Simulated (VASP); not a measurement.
# B2O: B into a neighbouring B vacancy, part 3 of 5

How hard is this move in B2O: B into a neighbouring B vacancy? Both ends are relaxed first, then a band of images between them. The start is a cell from a database of measured crystal structures.

VASP 6.6.1; PBE; plane waves and PAW (O, B).

So far. Step 3 (Relax the start): The run ended after 58 ionic steps, 8.610 eV below its first step, once the forces on the free atoms met EDIFFG = -0.05. Step 3 (Relax the start): B moved by 0.96 Å, so this state is no longer the site that was set up, and the path will join the minima actually found.

## Step 4: Relax the end

The end state is relaxed in the same way, so that both ends share their errors.

Contents of INCAR:

```
SYSTEM = B15O8
PREC = Normal
ENCUT = 400
EDIFF = 1E-05
NELM = 120
ISMEAR = 1
SIGMA = 0.15
LREAL = Auto
ALGO = Fast
GGA = PE
NBANDS = 69
LORBIT = 11
LWAVE = .FALSE.
LCHARG = .FALSE.
KPAR = 3
IBRION = 2
NSW = 60
ISIF = 2
EDIFFG = -0.05
POTIM = 0.4
MAXMIX = 40
ISYM = 0
```

Contents of POSCAR:

```
B15O8
1.0
    5.1655771848      0.0000000000      0.0000000000
   -2.5827885924      4.4735210672      0.0000000000
    0.0000000000      0.0000000000      8.8289920013
O B
8 15
Direct
    0.1703891485      0.3388084254      0.6587432004
    0.1652089151      0.8366964283      0.6599913006
    0.6693636457      0.3317899598      0.6560604673
    0.6652441353      0.8313401465      0.6611734906
    0.3304374774      0.1593755453      0.3378754625
    0.3382747039      0.6697057269      0.3391325023
    0.8343252969      0.1686587151      0.3416438823
    0.8372992957      0.6678133500      0.3403680115
    0.1680244445      0.8380532968      0.9686084699
    0.6662035907      0.3334808687      0.9704784575
    0.6664993914      0.8304216179      0.9756609150
    0.1676762100      0.3363249511     -0.0235317475
    0.3328583883      0.6627515352      0.0228624185
    0.8398732783      0.1661691069      0.0247329688
    0.8334639894      0.6658109142      0.0282230778
    0.0001620981      0.0000614710      0.5964629688
   -0.0004930141      0.4953778390      0.5995900962
    0.5024921111     -0.0068164920      0.5924950198
    0.5080839301      0.5113910174      0.5958143214
   -0.0035258572      0.0026331336      0.4000138627
   -0.0027373948      0.4984436534      0.4031234446
    0.4990519293      0.0012423451      0.4015184248
    0.4960146840      0.4985701364      0.3997654129
```

Contents of KPOINTS:

```
Automatic mesh
0
Gamma
4 4 2
0 0 0
```

Potentials, in the order of the species: O and B (PBE family, release 64).

The run is started by

```console
> mpirun -np 3 vasp_std
```

The log of the run:

```text
[... set-up lines as in an earlier step ...]
 entering main loop
       N       E                     dE             d eps       ncg     rms          rms(c)
DAV:   1     0.333807642605E+03    0.33381E+03   -0.40199E+04  2760   0.102E+03
DAV:   2    -0.136635591245E+03   -0.47044E+03   -0.44508E+03  3376   0.251E+02
DAV:   3    -0.164913017229E+03   -0.28277E+02   -0.27847E+02  3440   0.597E+01
DAV:   4    -0.165304313775E+03   -0.39130E+00   -0.38992E+00  3432   0.732E+00
[...]
RMM:  14    -0.152110789094E+03   -0.12087E-04   -0.16819E-04  2769   0.406E-02    0.219E-02
RMM:  15    -0.152110776785E+03    0.12309E-04   -0.38670E-05  2195   0.186E-02    0.493E-03
RMM:  16    -0.152110777595E+03   -0.81050E-06   -0.12848E-05  1848   0.108E-02
   1 F= -.15211078E+03 E0= -.15210715E+03  d E =-.152111E+03
[... from here on, the cycles between the ionic steps are left out ...]
   2 F= -.15320378E+03 E0= -.15320286E+03  d E =-.109300E+01
   6 F= -.15478208E+03 E0= -.15477780E+03  d E =-.825398E+00
  11 F= -.15724886E+03 E0= -.15724387E+03  d E =-.164329E+01
  16 F= -.15834992E+03 E0= -.15834802E+03  d E =-.410672E-01
  21 F= -.15841079E+03 E0= -.15841042E+03  d E =-.229873E-01
  26 F= -.15844489E+03 E0= -.15844467E+03  d E =-.208132E-01
  31 F= -.15847003E+03 E0= -.15847019E+03  d E =-.875251E-02
  36 F= -.15848618E+03 E0= -.15848515E+03  d E =-.130502E-01
  41 F= -.15849012E+03 E0= -.15848788E+03  d E =-.394727E-02
  46 F= -.15851926E+03 E0= -.15851884E+03  d E =-.291387E-01
  51 F= -.15873303E+03 E0= -.15873178E+03  d E =-.109711E+00
  56 F= -.15935791E+03 E0= -.15935696E+03  d E =-.734591E+00
  59 F= -.15942762E+03 E0= -.15942718E+03  d E =-.697017E-01
  60 F= -.15947752E+03 E0= -.15947713E+03  d E =-.499041E-01
[...]
trial-energy change:   -0.049904  1 .order   -0.049904   -0.050767   -0.049042
 step:   0.0704(harm=  0.5183)  dis= 0.01009  next Energy=  -160.174692 (dE=-0.747E+00)
```

Wall time 20 min (3 MPI ranks of AMD EPYC 7R43, shared host); peak memory 0.73 GiB.

Parts of OUTCAR (step 4):

```text
 k-point     1 :       0.0000    0.0000    0.0000
  band No.  band energies     occupation
    ...
     41       1.1524      2.00000
     42       1.4082      2.00000
     43       1.4736      2.00000
     44       2.6174      2.00000
     45       4.0631      2.00000
     46       5.2830     -0.00012
     47       5.5856     -0.00000
     48       6.5608     -0.00000
     49       6.7395     -0.00000
     50       6.9560     -0.00000
    ...

  Total      -41.4065048    -24.7981168      2.3545907     -0.2389448     -2.3314902     -0.7692163
  in kB     -325.1619279   -194.7376020     18.4904101     -1.8764139    -18.3090039     -6.0405931
  external PRESSURE =    -167.1363732 kB  Pullay stress =       0.0000000 kB

 POSITION                                       TOTAL-FORCE (eV/Angst)
 -----------------------------------------------------------------------------------
     -0.00161      1.49919      5.81404         0.126053     -0.197288     -0.064553
     -1.30094      3.70302      5.81278         0.280339      0.613982     -0.173213
      2.60697      1.50054      5.81697        -0.511619     -0.399588     -0.328049
      1.28723      3.72980      5.86642        -0.168508      0.012181     -0.555763
      1.27451      0.73076      2.98522         0.455126      0.125035      0.474661
     -0.00243      2.97844      2.98963         0.050148      0.145011      0.481032
      3.86179      0.76326      2.97959         0.026666     -0.277964      0.240948
      2.57953      2.98119      3.00019         0.108390     -0.114258      0.090789
     -1.31167      4.26169      8.44647         0.619757      3.249664     -0.084700
      2.12783      1.32587      8.55177         0.509493      0.291122      0.860293
      1.30787      2.79783      0.33623        -0.111373     -1.666388     -1.245713
      0.47030      1.29854      8.50756        -0.244858      0.811442      1.013163
     -0.48221      2.94120      0.13639         3.923540      0.972426      0.252835
      3.90053      1.59356      0.00863        -0.674821     -2.999498     -1.249561
[...]
-----------------------------------------------------------------------------------
    total drift:                                0.010903     -0.002770      0.019005

  FREE ENERGIE OF THE ION-ELECTRON SYSTEM (eV)
  ---------------------------------------------------
  free  energy   TOTEN  =      -159.4775198626 eV

  energy  without entropy=     -159.4763588896  energy(sigma->0) =     -159.47713287

[... 5 parts as in an earlier step ...]

[... 11 further parts left out ...]
[key lines of the parts left out:]
E-fermi :   4.8203
```

CONTCAR:

```
B15O8
   1.00000000000000
     5.1655771848000001    0.0000000000000000    0.0000000000000000
    -2.5827885924000000    4.4735210672000001    0.0000000000000000
     0.0000000000000000    0.0000000000000000    8.8289920012999996
  O               B
     8    15
Direct
     0.1672503023229280    0.3351251902312655    0.6585173802595201
     0.1620344321961026    0.8277643494248537    0.6583743029801035
     0.6723940254304678    0.3354274583757115    0.6588488352306673
     0.6660697722513156    0.8337508355703643    0.6644500622588640
     0.3284085390448004    0.1633529312370184    0.3381160779794357
     0.3324253547446959    0.6657926276156123    0.3386147159512785
     0.8329099050246614    0.1706163987939244    0.3374775742013701
     0.8325724872380016    0.6664076589890950    0.3398111630381367
     0.2223990052913951    0.9526473345649922    0.9566742071055596
     0.5601145595850116    0.2963811002540798    0.9686010882262152
     0.5658985710873927    0.6254197933419200    0.0380827848963298
     0.2361804946088737    0.2902721144572655    0.9635934297578674
     0.2353835609736979    0.6574697398137532    0.0154475059185523
     0.9332101072070494    0.3562197789863593    0.0009769910481847
     0.9362571650879464    0.6665533507681034    0.0206351924472290
     0.9958225743206292    0.9989315462940090    0.5987367626352093
     0.9972845681228166    0.4990086958349735    0.5984589400930752
     0.5023790044809260    0.9947753011232445    0.5938087183768079
     0.4995018439749318    0.5059243245128012    0.5972182303832005
     0.9979103476757346    0.9937600533411243    0.3982409509085675
     0.0006655184875172    0.4990834687282543    0.4044906454157020
     0.5054731413871685    0.0011600658539863    0.4023399349340018
     0.5016451170559275    0.5022595738873075    0.3992909346541125
```

Relaxation path (22 of 60):

| step | energy less that of the first step (eV) | largest force (eV/Å) |
| --- | --- | --- |
| 1 | 0.0000 | 2.9337 |
| 4 | -2.2688 | 3.8912 |
| 7 | -3.4548 | 4.3759 |
| 9 | -4.0817 | 3.4262 |
| 12 | -5.5449 | 1.9435 |
| 15 | -6.1981 | 0.6259 |
| 18 | -6.2694 | 0.3410 |
| 21 | -6.3000 | 0.2297 |
| 23 | -6.3083 | 0.2062 |
| 26 | -6.3341 | 0.3073 |
| 29 | -6.3505 | 0.2361 |
| 32 | -6.3610 | 0.0992 |
| 35 | -6.3685 | 0.2643 |
| 38 | -6.3762 | 0.4926 |
| 40 | -6.3789 | 0.5389 |
| 43 | -6.3910 | 0.4959 |
| 46 | -6.4085 | 0.8943 |
| 49 | -6.5125 | 1.2694 |
| 52 | -6.8158 | 2.3942 |
| 54 | -6.0528 | 7.4551 |
| 57 | -7.2608 | 3.8564 |
| 60 | -7.3667 | 4.1033 |

The atoms that moved most (Å):

```
atom      dx      dy      dz  length
 B11   0.010  -0.917   0.551   1.070
 B14  -0.009   0.850  -0.210   0.876
 B15   0.529   0.003  -0.067   0.533
 B12   0.473  -0.206  -0.114   0.528
  B9  -0.015   0.513  -0.105   0.524
 B13  -0.490  -0.024  -0.065   0.495
 B10  -0.452  -0.166  -0.017   0.482
 B20   0.030  -0.040  -0.016   0.052
```

Final coordinates:

```
O B
1.0
     5.16558    0.00000    0.00000
    -2.58279    4.47352    0.00000
     0.00000    0.00000    8.82899
O B
8 15
Direct
  0.16725 0.33513 0.65852
  0.16203 0.82776 0.65837
  0.67239 0.33543 0.65885
  0.66607 0.83375 0.66445
  0.32841 0.16335 0.33812
  0.33243 0.66579 0.33861
  0.83291 0.17062 0.33748
  0.83257 0.66641 0.33981
  0.22240 0.95265 0.95667
  0.56011 0.29638 0.96860
  0.56590 0.62542 0.03808
  0.23618 0.29027 0.96359
  0.23538 0.65747 0.01545
  0.93321 0.35622 0.00098
  0.93626 0.66655 0.02064
  0.99582 0.99893 0.59874
  0.99728 0.49901 0.59846
  0.50238 0.99478 0.59381
  0.49950 0.50592 0.59722
  0.99791 0.99376 0.39824
  0.00067 0.49908 0.40449
  0.50547 0.00116 0.40234
  0.50165 0.50226 0.39929
```

The run used up its steps with a largest force of 4.10 eV/Å at its last finished step, so it is continued.

(Part 3 of 5 ends here.)

[Lines on the potential files, build, host, timing and source positions are cut from VASP's logs without a mark.]

[Logs are printed without paths, hosts, clocks, repeated set-up lines and the standing remarks that a program may print on its own settings, such as how far it seeks lower states.]

[Hosts, paths, dates, database ids (printed as entryN), source tags and the programs' standing remarks are cut or masked in the printed files.]

[Runs that stopped without an error message from VASP are left out.]
